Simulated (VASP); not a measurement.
# S in VASP: notebook

S is run at these levels: PBEsol+D3(BJ); tasks: single point, molecular dynamics.

Program: VASP 6.6.1. These are calculated values, not measurements. Logs are shortened: lines on timing, memory, paths and dates and some standing lists are left out, and cuts for length are marked.

**1. The cell of the first run**

The typed cell holds 8 atoms: a = 4.158 Å, b = 4.158 Å, c = 4.158 Å, α = 104.03°, β = 104.03°, γ = 104.03°.

**2. Single point, PBEsol+D3(BJ)**

File INCAR:

```
SYSTEM = S
PREC = Accurate ; ENCUT = 400
EDIFF = 1E-6 ; ISMEAR = 1
SIGMA = 0.15 ; LREAL = .False.
LASPH = .True. ; NELM = 120
ALGO = Normal ; ISIF = 2
LWAVE = .False. ; LCHARG = .True.
GGA = PS ; IVDW = 12
LELF = .True. ; LVHAR = .True.
NBANDS = 34 ; GGA_COMPAT = .False.
```

File KPOINTS:

```
regular mesh
0
Gamma
  2 2 2
  0 0 0
```

File POSCAR:

```
S
1.0
    3.2770000000      1.8919768400      1.7226666600
   -3.2770000000      1.8919768400      1.7226666600
    0.0000000000     -3.7839536600      1.7226666600
S
8
Direct
   -0.0000018730     -0.0065667189     -0.0141533509
   -0.0042597383      0.0008900939      0.5051237099
    0.0069452094      0.5172705069      0.0162597114
    0.0090745597      0.5001026342      0.4795329492
    0.4853764857     -0.0138276645      0.0030101977
    0.5067003110      0.0031647602      0.5085519219
    0.4863451497      0.4951318448      0.0055346192
    0.5287923618      0.5226486328      0.5258299094
```

Potentials or basis: VASP PAW PBE potentials, release 64 (S).

On the command line:

```console
$ cat potpaw_PBE.64/S/POTCAR > POTCAR
$ mpirun -np 1 vasp_std > vasp.out
```

OUTCAR:

```text
SYSTEM = S
   PREC = Accurate
   ENCUT = 400
   EDIFF = 1E-6
   ISMEAR = 1
   LREAL = .False.
   LASPH = .True.
   NELM = 120
   ISIF = 2
   GGA = PS
   IVDW = 12
 IVDW          = 12

 ion  position               nearest neighbor table
   1  1.000  0.993  0.986-   2 2.00   5 2.01   3 2.02   3 2.14   5 2.15   2 2.16   8 2.42   7 2.50
                             6 2.50   4 2.55   4 2.57   6 2.62   7 2.62   8 2.75
   2  0.996  0.001  0.505-   1 2.00   6 2.04   4 2.07   4 2.09   6 2.12   1 2.16   8 2.45   3 2.51
                             5 2.55   7 2.56   5 2.57   7 2.61   3 2.61   8 2.67
   3  0.007  0.517  0.016-   4 1.94   1 2.02   7 2.03   7 2.13   1 2.14   4 2.22   5 2.45   8 2.49
                             2 2.51   6 2.55   2 2.61   6 2.62   8 2.63   5 2.67
   4  0.009  0.500  0.480-   3 1.94   2 2.07   8 2.07   2 2.09   8 2.10   3 2.22   6 2.52   1 2.55
                             7 2.55   5 2.56   1 2.57   7 2.58   6 2.61   5 2.61
   5  0.485  0.986  0.003-   1 2.01   7 2.05   6 2.07   6 2.10   7 2.11   1 2.15   3 2.45   8 2.48
                             2 2.55   4 2.56   2 2.57   4 2.61   8 2.64   3 2.67
   6  0.507  0.003  0.509-   2 2.04   8 2.04   5 2.07   5 2.10   2 2.12   8 2.12   1 2.50   4 2.52
                             3 2.55   7 2.55   7 2.57   4 2.61   1 2.62   3 2.62
   7  0.486  0.495  0.006-   3 2.03   5 2.05   8 2.07   8 2.10   5 2.11   3 2.13   1 2.50   4 2.55
                             6 2.55   2 2.56   6 2.57   4 2.58   2 2.61   1 2.62
   8  0.529  0.523  0.526-   6 2.04   7 2.07   4 2.07   4 2.10   7 2.10   6 2.12   1 2.42   2 2.45
                             5 2.48   3 2.49   3 2.63   5 2.64   2 2.67   1 2.75

  LATTYP: Found a trigonal (rhomboedric) cell.
 ALAT       =     4.1576298277
 COS(alpha) =    -0.2424852430

  Lattice vectors:

 A1 = (   3.2770000000,   1.8919768400,   1.7226666600)
 A2 = (  -3.2770000000,   1.8919768400,   1.7226666600)
 A3 = (   0.0000000000,  -3.7839536600,   1.7226666600)

Analysis of symmetry for initial positions (statically):
=====================================================================
 Subroutine PRICEL returns:
 Original cell was already a primitive cell.

 Routine SETGRP: Setting up the symmetry group for a
 trigonal (rhombohedral) supercell.

 Subroutine GETGRP returns: Found  1 space group operations
 (whereof  1 operations were pure point group operations)
 out of a pool of 12 trial point group operations.

The static configuration has the point symmetry C_1 .

Analysis of symmetry for dynamics (positions and initial velocities):
=====================================================================
 Subroutine PRICEL returns:
 Original cell was already a primitive cell.

 Routine SETGRP: Setting up the symmetry group for a
 trigonal (rhombohedral) supercell.

 Subroutine GETGRP returns: Found  1 space group operations
 (whereof  1 operations were pure point group operations)
[... 111 lines left out ...]
   EFERMI =   0.00;   METHOD = LEGACY
   ISMEAR =     1;   SIGMA  =   0.15  broadening in eV -4-tet -1-fermi 0-gaus
   EFERMI_NEDOS =   21; number of points for ismear=-14 and -15
   IALGO  =     38    algorithm
   IMIX   =      4    mixing-type and parameters
     AMIX     =   0.40;   BMIX     =  1.00
     AMIX_MAG =   1.60;   BMIX_MAG =  1.00
  volume/ion in A,a.u.               =       8.01        54.06
  Fermi-wavevector in a.u.,A,eV,Ry     =   1.486758  2.809565 30.074995  2.210450
  Thomas-Fermi vector in A             =   2.600004
   LORBIT       =      0    0 simple, 1 ext, 2 COOP (PROOUT), +10 PAW based schemes
   GGA     = PS    functional components
   LHFCALC =     F    Hartree Fock is set to
   AEXX    =    0.0000 exact exchange contribution
   IVDW    =    12    specifies the selected vdW correction
   LEPSILON=     F    determine dielectric tensor
   LRPA    =     F    only Hartree local field effects (RPA)
 non-spin polarized calculation
 Methfessel and Paxton  Order N= 1 SIGMA  =   0.15
  energy-cutoff  :      400.00
  volume of cell :       64.08
 maximum number of plane-waves:      1175
 NGX is ok and might be reduce to    28
   NGX = 13   NGY = 13   NGZ = 13

 number of electron      47.9999998 magnetization

 Free energy of the ion-electron system (eV)
  ---------------------------------------------------
  ext. energy  EPLUGINS =         0.00000000
  ---------------------------------------------------
  free energy    TOTEN  =       -11.22982464 eV

  energy without entropy =      -11.23347492  energy(sigma->0) =      -11.23104140

 E-fermi :  20.5674     XC(G=0): -14.5993

 val. band max:       20.4682696468   @ k =   0.5000  -0.0000   0.5000
 cond. band min:      21.2248881018   @ k =   0.5000  -0.0000   0.5000
 fundamental gap:      0.7566184550
 Fermi energy:        20.5674153848

 k-point     1 :       0.0000    0.0000    0.0000
  band No.  band energies     occupation
      1      -6.0489      2.00000
      2       2.2159      2.00000
      3       2.2652      2.00000
      4       2.3661      2.00000
      5       4.3509      2.00000
      6       4.5454      2.00000
[... 285 lines left out ...]
     33      26.2601      0.00000
     34      26.3398      0.00000

------------------------ aborting loop because EDIFF is reached ----------------------------------------

 Edisp (eV)   -4.82752

 E8    (eV) :    -2.7774

  FORCE on cell =-STRESS in cart. coord.  units (eV):
  Direction    XX          YY          ZZ          XY          YZ          ZX
  --------------------------------------------------------------------------------------
  -------------------------------------------------------------------------------------
  Total      64.18882    64.35887    85.06945    -0.66267     0.15070    -0.22654
  in kB    1604.81581  1609.06732  2126.86264   -16.56786     3.76775    -5.66387
  external pressure =     1780.25 kB  Pullay stress =        0.00 kB

 VOLUME and BASIS-vectors are now :
 -----------------------------------------------------------------------------
  energy-cutoff  :      400.00
  volume of cell :       64.08
      direct lattice vectors                 reciprocal lattice vectors
     3.277000000  1.891976840  1.722666660     0.152578578  0.088091283  0.193498452
    -3.277000000  1.891976840  1.722666660    -0.152578578  0.088091283  0.193498452
     0.000000000 -3.783953660  1.722666660     0.000000000 -0.176182566  0.193498453

 POSITION                                       TOTAL-FORCE (eV/Angst)
 -----------------------------------------------------------------------------------
      0.02151      0.04113      5.13230        -1.673800     -1.891133      1.953599
      3.26012     -0.02576      2.58702         0.052694      2.542551      0.358727
     -1.67234      0.93028      0.93106         0.193580      0.531794     -3.586646
     -1.60910     -0.85118      1.70322         1.162878     -2.275737      1.234215
     -1.64111      2.77275      2.54017         0.321936      1.081382      2.348050
      1.65009     -0.95968      1.75439        -2.077136      0.564603      0.438786
     -0.02879      1.83599      1.70029         1.470949      0.282607      0.752400
      0.02013     -0.00041      2.71711         0.548900     -0.836065     -3.499131
 -----------------------------------------------------------------------------------
    total drift:                               -0.000021      0.000015      0.000138

  FREE ENERGIE OF THE ION-ELECTRON SYSTEM (eV)
  ---------------------------------------------------
  free  energy   TOTEN  =       -16.0573478348 eV

  energy  without entropy=      -16.0609981085  energy(sigma->0) =      -16.05856459
```

Run time: 6.6 s. Hardware: 1 thread of Intel Xeon 6975P-C (Granite Rapids), shared host; peak memory 0.17 GiB.

What came out:

- Free energy: -16.0573 eV
- Pressure: 178.0 GPa
- Largest force: 3.639 eV/Å
- Band gap on the k mesh: zero (bands 24 and 25 overlap by 3.71 eV)
- Dispersion energy per atom: -0.603 eV

Forces in eV/Å, atoms in the order of the input:
```
S   -1.674 -1.891  1.954
S    0.053  2.543  0.359
S    0.194  0.532 -3.587
S    1.163 -2.276  1.234
S    0.322  1.081  2.348
S   -2.077  0.565  0.439
S    1.471  0.283  0.752
S    0.549 -0.836 -3.499
```

Caveat: the k points lie up to 0.82 Å⁻¹ apart, too coarse for converged energies and pressures of a metal; three body term missing; the PAW data sets were made with another functional, which shifts forces and pressure a little.

(Part 1 of 2 ends here.)
